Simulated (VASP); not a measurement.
# ScAu2 (I4/mmm) in VASP: electric field gradients with r2SCAN

Aim: the electric field gradients of ScAu2 with r2SCAN.

Everything below comes from runs of VASP 6.6.1. Logs are shortened: lines on timing, memory, paths and dates and some standing lists are left out, and cuts for length are marked.

### 1 The cell of the first run

It takes space group I4/mmm (No. 139, tetragonal). The conventional cell has a = 3.544 Å, b = 3.544 Å, c = 8.777 Å, α = 90.00°, β = 90.00°, γ = 90.00°. Sc (site symmetry 4/mmm) has 10 Au at 2.89 to 2.96 Å and 4 Sc at 3.54 Å within 3.8 Å. Au (site symmetry 4mm) has 9 Au at 2.86 to 3.54 Å and 5 Sc at 2.89 to 2.96 Å within 3.8 Å.

### 2 Electric field gradients, r2SCAN

Contents of POSCAR:

```
ScAu2
1.0
   -1.7720936272      1.7720936272      4.3885050340
    1.7720936272     -1.7720936272      4.3885050340
    1.7720936272      1.7720936272     -4.3885050340
Sc Au
1 2
Direct
    0.0000000000      0.0000000000      0.0000000000
    0.6631085300      0.6631085300      0.0000000000
    0.3368914700      0.3368914700      0.0000000000
```

Contents of INCAR.step1:

```
SYSTEM = ScAu2
ALGO = Normal
EDIFF = 1E-4
ENCUT = 520
GGA = PE
ISMEAR = -1
LASPH = .TRUE.
LCHARG = .FALSE.
LREAL = .FALSE.
LWAVE = .TRUE.
NBANDS = 24
NELM = 100
PREC = Accurate
SIGMA = 0.03
```

Contents of INCAR.step2:

```
SYSTEM = ScAu2
ALGO = Normal
EDIFF = 1E-8
ENCUT = 520
ISIF = 2
ISMEAR = -1
ISTART = 1
LASPH = .TRUE.
LCHARG = .FALSE.
LEFG = .TRUE.
LMIXTAU = .TRUE.
LREAL = .FALSE.
LWAVE = .FALSE.
METAGGA = R2SCAN
NBANDS = 24
NELM = 100
PREC = Accurate
SIGMA = 0.03
```

Contents of KPOINTS:

```
k-points
0
G
  13 13 13
  0 0 0
```

Potentials or basis: VASP PAW PBE potentials, release 64 (Sc_sv, Au).

On the command line:

```
$ cat potpaw_PBE.64/Sc_sv/POTCAR potpaw_PBE.64/Au/POTCAR > POTCAR
$ cp INCAR.step1 INCAR
$ mpirun -np 1 vasp_std > vasp.out
$ cp INCAR.step2 INCAR
$ mpirun -np 1 vasp_std > vasp.out
```

OUTCAR:

```text
SYSTEM = ScAu2
   EDIFF = 1E-8
   ENCUT = 520
   ISIF = 2
   ISMEAR = -1
   ISTART = 1
   LASPH = .TRUE.
   LREAL = .FALSE.
   METAGGA = R2SCAN
   NELM = 100
   PREC = Accurate

 ion  position               nearest neighbor table
   1  0.000  0.000  0.000-   2 2.89   2 2.89   2 2.89   3 2.89   2 2.89   3 2.89   3 2.89   3 2.89
                             2 2.96   3 2.96
   2  0.663  0.663  0.000-   3 2.86   1 2.89   1 2.89   1 2.89   1 2.89   3 2.93   3 2.93   3 2.93
                             3 2.93   1 2.96
   3  0.337  0.337  0.000-   2 2.86   1 2.89   1 2.89   1 2.89   1 2.89   2 2.93   2 2.93   2 2.93
                             2 2.93   1 2.96

  LATTYP: Found a body centered tetragonal cell.
 ALAT       =     3.5441872544
 C/A-ratio  =     2.4764521279

  Lattice vectors:

 A1 = (  -1.7720936272,   1.7720936272,   4.3885050340)
 A2 = (   1.7720936272,  -1.7720936272,   4.3885050340)
 A3 = (   1.7720936272,   1.7720936272,  -4.3885050340)

Analysis of symmetry for initial positions (statically):
=====================================================================
 Subroutine PRICEL returns:
 Original cell was already a primitive cell.

 Routine SETGRP: Setting up the symmetry group for a
 body centered tetragonal supercell.

 Subroutine GETGRP returns: Found 16 space group operations
 (whereof 16 operations were pure point group operations)
 out of a pool of 16 trial point group operations.

The static configuration has the point symmetry D_4h.

Analysis of symmetry for dynamics (positions and initial velocities):
=====================================================================
 Subroutine PRICEL returns:
 Original cell was already a primitive cell.

 Routine SETGRP: Setting up the symmetry group for a
 body centered tetragonal supercell.

 Subroutine GETGRP returns: Found 16 space group operations
 (whereof 16 operations were pure point group operations)
 out of a pool of 16 trial point group operations.

The dynamic configuration has the point symmetry D_4h.

 Subroutine INISYM returns: Found 16 space group operations
 (whereof 16 operations are pure point group operations),
 and found     1 'primitive' translations

----------------------------------------------------------------------------------------

                                     Primitive cell
[... 136 lines left out ...]
  ---------------------------------------------------
  free energy    TOTEN  =      -115.20781045 eV

  energy without entropy =     -115.20486536  energy(sigma->0) =     -115.20633790

 E-fermi :   7.8068     XC(G=0): -12.7799

 val. band max:        7.7875924209   @ k =  -0.2308  -0.4615   0.1538
 cond. band min:       7.8147276807   @ k =  -0.0769   0.3846   0.0769
 fundamental gap:      0.0271352598
 Fermi energy:         7.8068464699

 k-point     1 :       0.0000    0.0000    0.0000
  band No.  band energies     occupation
      1     -44.2218      2.00000
      2     -21.8738      2.00000
      3     -21.8422      2.00000
      4     -21.8422      2.00000
      5      -1.2527      2.00000
      6       1.7176      2.00000
[... 637 lines left out ...]
     23      14.0812      0.00000
     24      16.0086      0.00000

 [... further k-points ...]

------------------------ aborting loop because EDIFF is reached ----------------------------------------

  FORCE on cell =-STRESS in cart. coord.  units (eV):
  Direction    XX          YY          ZZ          XY          YZ          ZX
  --------------------------------------------------------------------------------------
  -------------------------------------------------------------------------------------
  Total        0.0295190      0.0295190     -0.1470506      0.0000000      0.0000000     -0.0000000
  in kB        0.8579520      0.8579520     -4.2739318      0.0000000      0.0000000     -0.0000000
  external PRESSURE =      -0.8526759 kB  Pullay stress =       0.0000000 kB

 VOLUME and BASIS-vectors are now :
 -----------------------------------------------------------------------------
  energy-cutoff  :      520.00
  volume of cell :       55.13
      direct lattice vectors                 reciprocal lattice vectors
    -1.772093627  1.772093627  4.388505034     0.000000000  0.282152135  0.113934015
     1.772093627 -1.772093627  4.388505034     0.282152135  0.000000000  0.113934015
     1.772093627  1.772093627 -4.388505034     0.282152135  0.282152135  0.000000000

 POSITION                                       TOTAL-FORCE (eV/Angst)
 -----------------------------------------------------------------------------------
      0.00000      0.00000      0.00000         0.000000      0.000000      0.000000
      0.00000      0.00000      5.82011         0.000000      0.000000      0.004869
      0.00000      0.00000      2.95690        -0.000000     -0.000000     -0.004869
 -----------------------------------------------------------------------------------
    total drift:                               -0.000000     -0.000000      0.000000

  FREE ENERGIE OF THE ION-ELECTRON SYSTEM (eV)
  ---------------------------------------------------
  free  energy   TOTEN  =      -115.2078104454 eV

  energy  without entropy=     -115.2048653629  energy(sigma->0) =     -115.20633790

 Electric field gradients (V/A^2)
---------------------------------------------------------------------
 ion       V_xx      V_yy      V_zz      V_xy      V_xz      V_yz
---------------------------------------------------------------------
   1      -0.352    -0.352     0.703     0.001     0.000     0.000
   2      84.497    84.497  -168.994     0.001     0.000     0.000
   3      84.497    84.497  -168.994     0.001     0.000     0.000
---------------------------------------------------------------------

 Electric field gradients after diagonalization (V/A^2)
 (convention: |V_zz| > |V_xx| > |V_yy|)
----------------------------------------------------------------------
 ion       V_xx      V_yy      V_zz     asymmetry (V_yy - V_xx)/ V_zz
----------------------------------------------------------------------
   1      -0.353    -0.351     0.703       0.003
   2      84.497    84.496  -168.994       0.000
   3      84.497    84.496  -168.994       0.000
----------------------------------------------------------------------

           NMR quadrupolar parameters

 Cq : quadrupolar parameter    Cq=e*Q*V_zz/h
 eta: asymmetry parameters     (V_yy - V_xx)/ V_zz
 Q  : nuclear electric quadrupole moment in mb (millibarn)
----------------------------------------------------------------------
 ion       Cq(MHz)       eta       Q (mb)
----------------------------------------------------------------------
   1       0.002       0.003       1.000
   2      -0.409       0.000       1.000
   3      -0.409       0.000       1.000
----------------------------------------------------------------------
```

OSZICAR.step1:

```text
N       E                     dE             d eps       ncg     rms          rms(c)
DAV:   1     0.284595541687E+03    0.28460E+03   -0.14913E+04  9424   0.141E+03
DAV:   2     0.660613793070E-01   -0.28453E+03   -0.26625E+03  9608   0.393E+02
DAV:   3    -0.164464025601E+02   -0.16512E+02   -0.14919E+02 12696   0.908E+01
DAV:   4    -0.168361444631E+02   -0.38974E+00   -0.38907E+00 11376   0.146E+01
DAV:   5    -0.168436039008E+02   -0.74594E-02   -0.74588E-02 12840   0.188E+00    0.112E+01
DAV:   6    -0.153579425956E+02    0.14857E+01   -0.31902E+00 11584   0.159E+01    0.529E+00
DAV:   7    -0.151829042452E+02    0.17504E+00   -0.64299E-01 13992   0.819E+00    0.242E+00
DAV:   8    -0.151694320860E+02    0.13472E-01   -0.36256E-02 14120   0.229E+00    0.157E+00
DAV:   9    -0.151656209176E+02    0.38112E-02   -0.61327E-03 11296   0.600E-01    0.176E-01
DAV:  10    -0.151654016599E+02    0.21926E-03   -0.41340E-04 11568   0.225E-01    0.304E-02
DAV:  11    -0.151654101827E+02   -0.85228E-05   -0.30129E-05  5136   0.541E-02
   1 F= -.15165410E+02 E0= -.15163906E+02  d E =-.300835E-02
```

Run time: 17 min. Hardware: 1 thread of Intel Xeon 6975P-C (Granite Rapids), shared host; peak memory 0.44 GiB.

Results:

```
Free energy                             : -115.2078 eV
Pressure                                : -0.1 GPa
Largest force                           : 0.005 eV/Å
Band gap on the k mesh                  : zero (an odd number of electrons rules out a gap without spin polarisation)
Largest electric field gradient by atom : Sc +0.7; Au -169.0 V/Å²
```

Forces on the atoms (eV/Å):
```
Sc   0.000  0.000  0.000
Au   0.000  0.000  0.005
Au   0.000  0.000 -0.005
```

Stress tensor (GPa, compression positive):
```
 0.09  0.00  0.00
 0.00  0.09  0.00
 0.00  0.00 -0.43
```

Electric field gradients, principal values (V/Å²):
```tsv
atom	least	middle	greatest (by size)
1 Sc	-0.351	-0.353	0.703
2 Au	84.496	84.497	-168.994
3 Au	84.496	84.497	-168.994
```

Caveat: without QUAD_EFG the Cq values of the log hold for a quadrupole moment of 1 mb, not for the nuclei; the PAW data sets were made with another functional, which shifts forces and pressure a little; spin-orbit coupling is left out, which moves the levels of the heavy elements.

The gap in the log of VASP goes by the Fermi energy; the results here count the filled bands.